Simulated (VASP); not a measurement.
# Ta3Au (Pm-3n) in VASP: single point with PBEsol

Aim: the single point of Ta3Au with PBEsol.

Everything below comes from runs of VASP 6.6.1. Logs are shortened: lines on timing, memory, paths and dates and some standing lists are left out, and cuts for length are marked.

## Step 1: The cell of the first run

Symmetry: Pm-3n, No. 223, cubic system. Conventional cell: a = 5.281 Å, b = 5.281 Å, c = 5.281 Å, α = 90.00°, β = 90.00°, γ = 90.00°. Within 3.5 Å of Ta (site symmetry -4m2) lie 10 Ta at 2.64 to 3.23 Å and 4 Au at 2.95 Å. Within 3.9 Å of Au (site symmetry m-3) lie 12 Ta at 2.95 Å.

## Step 2: Single point, PBEsol

INCAR reads:

```
SYSTEM = Ta3Au
ALGO = Normal
EDIFF = 1E-6
ENCUT = 500
GGA = PS
GGA_COMPAT = .FALSE.
ISIF = 2
ISMEAR = -1
LASPH = .TRUE.
LCHARG = .FALSE.
LREAL = .FALSE.
LWAVE = .FALSE.
NBANDS = 54
NELM = 120
PREC = Accurate
SIGMA = 0.0587
```

KPOINTS reads:

```
k-points
0
G
  7 7 7
  0 0 0
```

POSCAR reads:

```
Ta3Au
1.0
    5.2814750000      0.0000000000      0.0000000000
    0.0000000000      5.2814750000      0.0000000000
    0.0000000000      0.0000000000      5.2814750000
Ta Au
6 2
Direct
    0.2500000000      0.0000000000      0.5000000000
    0.5000000000      0.7500000000      0.0000000000
    0.7500000000      0.0000000000      0.5000000000
    0.5000000000      0.2500000000      0.0000000000
    0.0000000000      0.5000000000      0.7500000000
    0.0000000000      0.5000000000      0.2500000000
    0.0000000000      0.0000000000      0.0000000000
    0.5000000000      0.5000000000      0.5000000000
```

Potentials or basis: VASP PAW PBE potentials, release 64 (Ta_pv, Au).

On the command line:

```sh
$ cat potpaw_PBE.64/Ta_pv/POTCAR potpaw_PBE.64/Au/POTCAR > POTCAR
$ mpirun -np 1 vasp_std > vasp.out
```

OUTCAR:

```text
SYSTEM = Ta3Au
   EDIFF = 1E-6
   ENCUT = 500
   GGA = PS
   ISIF = 2
   ISMEAR = -1
   LASPH = .TRUE.
   LREAL = .FALSE.
   NELM = 120
   PREC = Accurate

 ion  position               nearest neighbor table
   1  0.250  0.000  0.500-   3 2.64   3 2.64   8 2.95   7 2.95   8 2.95   7 2.95   4 3.23   2 3.23
                             4 3.23   5 3.23   5 3.23   6 3.23   6 3.23   2 3.23
   2  0.500  0.750  0.000-   4 2.64   4 2.64   8 2.95   8 2.95   7 2.95   7 2.95   1 3.23   1 3.23
                             3 3.23   5 3.23   6 3.23   5 3.23   6 3.23   3 3.23
   3  0.750  0.000  0.500-   1 2.64   1 2.64   8 2.95   7 2.95   8 2.95   7 2.95   4 3.23   2 3.23
                             4 3.23   5 3.23   5 3.23   6 3.23   6 3.23   2 3.23
   4  0.500  0.250  0.000-   2 2.64   2 2.64   8 2.95   8 2.95   7 2.95   7 2.95   3 3.23   1 3.23
                             3 3.23   5 3.23   6 3.23   5 3.23   6 3.23   1 3.23
   5  0.000  0.500  0.750-   6 2.64   6 2.64   8 2.95   7 2.95   7 2.95   8 2.95   3 3.23   4 3.23
                             1 3.23   3 3.23   1 3.23   2 3.23   4 3.23   2 3.23
   6  0.000  0.500  0.250-   5 2.64   5 2.64   8 2.95   7 2.95   7 2.95   8 2.95   3 3.23   4 3.23
                             1 3.23   3 3.23   1 3.23   2 3.23   4 3.23   2 3.23
   7  0.000  0.000  0.000-   1 2.95   2 2.95   3 2.95   4 2.95   5 2.95   6 2.95   1 2.95   3 2.95
                             5 2.95   6 2.95   2 2.95   4 2.95
   8  0.500  0.500  0.500-   1 2.95   2 2.95   3 2.95   4 2.95   5 2.95   6 2.95   2 2.95   4 2.95
                             1 2.95   3 2.95   5 2.95   6 2.95

  LATTYP: Found a simple cubic cell.
 ALAT       =     5.2814750000

  Lattice vectors:

 A1 = (   5.2814750000,   0.0000000000,   0.0000000000)
 A2 = (   0.0000000000,   5.2814750000,   0.0000000000)
 A3 = (   0.0000000000,   0.0000000000,   5.2814750000)

Analysis of symmetry for initial positions (statically):
=====================================================================
 Subroutine PRICEL returns:
 Original cell was already a primitive cell.

 Routine SETGRP: Setting up the symmetry group for a
 simple cubic supercell.

 Subroutine GETGRP returns: Found 48 space group operations
 (whereof 24 operations were pure point group operations)
 out of a pool of 48 trial point group operations.

The static configuration has the point symmetry T_h .
 The point group associated with its full space group is O_h .

Analysis of symmetry for dynamics (positions and initial velocities):
=====================================================================
 Subroutine PRICEL returns:
 Original cell was already a primitive cell.

 Routine SETGRP: Setting up the symmetry group for a
 simple cubic supercell.

 Subroutine GETGRP returns: Found 48 space group operations
 (whereof 24 operations were pure point group operations)
 out of a pool of 48 trial point group operations.

The dynamic configuration has the point symmetry T_h .
 The point group associated with its full space group is O_h .

 Subroutine INISYM returns: Found 48 space group operations
 (whereof 24 operations are pure point group operations),
 and found     1 'primitive' translations

----------------------------------------------------------------------------------------

                                     Primitive cell

  volume of cell :     147.3213

  direct lattice vectors                    reciprocal lattice vectors
     5.281475000  0.000000000  0.000000000     0.189341046  0.000000000  0.000000000
     0.000000000  5.281475000  0.000000000     0.000000000  0.189341046  0.000000000
     0.000000000  0.000000000  5.281475000     0.000000000  0.000000000  0.189341046

  length of vectors
     5.281475000  5.281475000  5.281475000     0.189341046  0.189341046  0.189341046

  position of ions in fractional coordinates (direct lattice)
     0.250000000  0.000000000  0.500000000
     0.500000000  0.750000000  0.000000000
     0.750000000  0.000000000  0.500000000
     0.500000000  0.250000000  0.000000000
     0.000000000  0.500000000  0.750000000
     0.000000000  0.500000000  0.250000000
     0.000000000  0.000000000  0.000000000
     0.500000000  0.500000000  0.500000000

  ion indices of the primitive-cell ions
   primitive index   ion index
                 1           1
                 2           2
                 3           3
                 4           4
                 5           5
                 6           6
                 7           7
                 8           8

----------------------------------------------------------------------------------------

 KPOINTS: k-points

Automatic generation of k-mesh.
 Grid dimensions read from file:
 generate k-points for:    7    7    7

 Generating k-lattice:

  Cartesian coordinates                     Fractional coordinates (reciprocal lattice)
     0.027048721  0.000000000  0.000000000     0.142857143  0.000000000  0.000000000
     0.000000000  0.027048721  0.000000000     0.000000000  0.142857143  0.000000000
     0.000000000  0.000000000  0.027048721     0.000000000  0.000000000  0.142857143

  Length of vectors
     0.027048721  0.027048721  0.027048721

  Shift w.r.t. Gamma in fractional coordinates (k-lattice)
     0.000000000  0.000000000  0.000000000

 Subroutine IBZKPT returns following result:
 ===========================================

 Found     20 irreducible k-points:

 Following reciprocal coordinates:
            Coordinates               Weight
  0.000000  0.000000  0.000000      1.000000
  0.142857  0.000000  0.000000      6.000000
  0.285714  0.000000  0.000000      6.000000
  0.428571  0.000000  0.000000      6.000000
  0.142857  0.142857  0.000000     12.000000
  0.285714  0.142857  0.000000     24.000000
[... 12 lines left out ...]
  0.428571  0.428571  0.285714     24.000000
  0.428571  0.428571  0.428571      8.000000
   k-points           NKPTS =     20   k-points in BZ     NKDIM =     20   number of bands    NBANDS=     54
   number of dos      NEDOS =    301   number of ions     NIONS =      8
   total plane-waves  NPLWV =  64000
   dimension x,y,z NGX =    40 NGY =   40 NGZ =   40
   dimension x,y,z NGXF=    80 NGYF=   80 NGZF=   80
   ions per type =               6   2
   NGX,Y,Z   is equivalent  to a cutoff of  12.59, 12.59, 12.59 a.u.
   NGXF,Y,Z  is equivalent  to a cutoff of  25.18, 25.18, 25.18 a.u.
 SYSTEM =  Ta3Au
   PREC   = accura    normal or accurate (medium, high low for compatibility)
   ISTART =      0    job   : 0-new  1-cont  2-samecut
   ICHARG =      2    charge: 1-file 2-atom 10-const
   ISPIN  =      1    spin polarized calculation?
   LNONCOLLINEAR =      F non collinear calculations
   LSORBIT =      F    spin-orbit coupling
   LASPH  =      T    aspherical Exc in radial PAW
   ENCUT  =  500.0 eV  36.75 Ry    6.06 a.u.   9.63  9.63  9.63*2*pi/ulx,y,z
   NELM   =    120;   NELMIN=  2; NELMDL= -5     # of ELM steps
   EDIFF  = 0.1E-05   stopping-criterion for ELM
   LREAL  =      F    real-space projection
   EDIFFG = 0.1E-04   stopping-criterion for IOM
   NSW    =      0    number of steps for IOM
   IBRION =     -1    ionic relax: 0-MD 1-quasi-New 2-CG
   NFREE  =      0    steps in history (QN), initial steepest desc. (CG)
   ISIF   =      2    stress and relaxation
   ISYM   =      2    0-nonsym 1-usesym 2-fastsym
   POTIM  = 0.5000    time-step for ionic-motion
   TEBEG  =    0.0;   TEEND  =   0.0 temperature during run
   PSTRESS=    0.0 pullay stress
   NELECT =      88.0000    total number of electrons
   NUPDOWN=      -1.0000    fix difference up-down
   EMIN   =  10.00;   EMAX   =-10.00  energy-range for DOS
   EFERMI =   0.00;   METHOD = LEGACY
   ISMEAR =    -1;   SIGMA  =   0.06  broadening in eV -4-tet -1-fermi 0-gaus
   EFERMI_NEDOS =   21; number of points for ismear=-14 and -15
   IALGO  =     38    algorithm
   IMIX   =      4    mixing-type and parameters
     AMIX     =   0.40;   BMIX     =  1.00
     AMIX_MAG =   1.60;   BMIX_MAG =  1.00
  volume/ion in A,a.u.               =      18.42       124.27
  Fermi-wavevector in a.u.,A,eV,Ry     =   1.378734  2.605430 25.863417  1.900908
  Thomas-Fermi vector in A             =   2.503768
   LORBIT       =      0    0 simple, 1 ext, 2 COOP (PROOUT), +10 PAW based schemes
   GGA     = PS    functional components
   LHFCALC =     F    Hartree Fock is set to
   AEXX    =    0.0000 exact exchange contribution
   IVDW    =     0    specifies the selected vdW correction
   LEPSILON=     F    determine dielectric tensor
   LRPA    =     F    only Hartree local field effects (RPA)
 non-spin polarized calculation
  energy-cutoff  :      500.00
  volume of cell :      147.32
 maximum number of plane-waves:      3783
 NGX is ok and might be reduce to    40
   NGX = 19   NGY = 19   NGZ = 19

 number of electron      87.9999984 magnetization

 Free energy of the ion-electron system (eV)
  ---------------------------------------------------
  ext. energy  EPLUGINS =         0.00000000
  ---------------------------------------------------
  free energy    TOTEN  =       -83.51361475 eV

  energy without entropy =      -83.36594797  energy(sigma->0) =      -83.43978136

 E-fermi :   6.5481     XC(G=0): -12.5871

 val. band max:        6.5475605853   @ k =   0.4286   0.4286   0.2857
 cond. band min:       6.5542651714   @ k =   0.2857   0.1429   0.1429
 fundamental gap:      0.0067045861
 Fermi energy:         6.5480768966

 k-point     1 :       0.0000    0.0000    0.0000
  band No.  band energies     occupation
      1     -28.5984      2.00000
      2     -28.5984      2.00000
      3     -28.4728      2.00000
      4     -28.0668      2.00000
      5     -28.0668      2.00000
      6     -28.0668      2.00000
[... 46 lines left out ...]
     53      10.3847      0.00000
     54      10.9555      0.00000

 k-point     2 :       0.1429    0.0000    0.0000
  band No.  band energies     occupation
      1     -28.5959      2.00000
      2     -28.5648      2.00000
      3     -28.4432      2.00000
      4     -28.0646      2.00000
      5     -28.0646      2.00000
      6     -28.0493      2.00000
[... 1018 lines left out ...]
 k-point    20 :       0.4286    0.4286    0.4286
  band No.  band energies     occupation
      1     -28.0351      2.00000
      2     -28.0344      2.00000
      3     -28.0344      2.00000
      4     -27.9992      2.00000
      5     -27.9896      2.00000
      6     -27.8856      2.00000
[... 46 lines left out ...]
     53       9.3633      0.00000
     54       9.5505      0.00000

------------------------ aborting loop because EDIFF is reached ----------------------------------------

  FORCE on cell =-STRESS in cart. coord.  units (eV):
  Direction    XX          YY          ZZ          XY          YZ          ZX
  --------------------------------------------------------------------------------------
  -------------------------------------------------------------------------------------
  Total      -10.6157832    -10.6157832    -10.6157832     -0.0000000     -0.0000000      0.0000000
  in kB     -115.4507974   -115.4507974   -115.4507974     -0.0000000     -0.0000000      0.0000000
  external PRESSURE =    -115.4507974 kB  Pullay stress =       0.0000000 kB

 VOLUME and BASIS-vectors are now :
 -----------------------------------------------------------------------------
  energy-cutoff  :      500.00
  volume of cell :      147.32
      direct lattice vectors                 reciprocal lattice vectors
     5.281475000  0.000000000  0.000000000     0.189341046  0.000000000  0.000000000
     0.000000000  5.281475000  0.000000000     0.000000000  0.189341046  0.000000000
     0.000000000  0.000000000  5.281475000     0.000000000  0.000000000  0.189341046

 POSITION                                       TOTAL-FORCE (eV/Angst)
 -----------------------------------------------------------------------------------
      1.32037      0.00000      2.64074        -0.000000      0.000000     -0.000000
      2.64074      3.96111      0.00000         0.000000     -0.000000      0.000000
      3.96111      0.00000      2.64074         0.000000      0.000000     -0.000000
      2.64074      1.32037      0.00000        -0.000000      0.000000     -0.000000
      0.00000      2.64074      3.96111         0.000000      0.000000      0.000000
      0.00000      2.64074      1.32037         0.000000     -0.000000     -0.000000
      0.00000      0.00000      0.00000        -0.000000      0.000000      0.000000
      2.64074      2.64074      2.64074        -0.000000      0.000000      0.000000
 -----------------------------------------------------------------------------------
    total drift:                               -0.000000     -0.000000      0.000000

  FREE ENERGIE OF THE ION-ELECTRON SYSTEM (eV)
  ---------------------------------------------------
  free  energy   TOTEN  =       -83.5136147523 eV

  energy  without entropy=      -83.3659479737  energy(sigma->0) =      -83.43978136
```

It took 4.1 min on 1 thread of Intel Xeon 8481C, shared host; peak memory 0.31 GiB.

Results:

| Item | Value |
| --- | --- |
| Free energy | -83.5136 eV |
| Pressure | -11.5 GPa |
| Band gap on the k mesh | zero (bands 44 and 45 overlap by 0.39 eV) |

Caveat: the cell stands under tension; the PAW data sets were made with another functional, which shifts forces and pressure a little; spin-orbit coupling is left out, which moves the levels of the heavy elements.
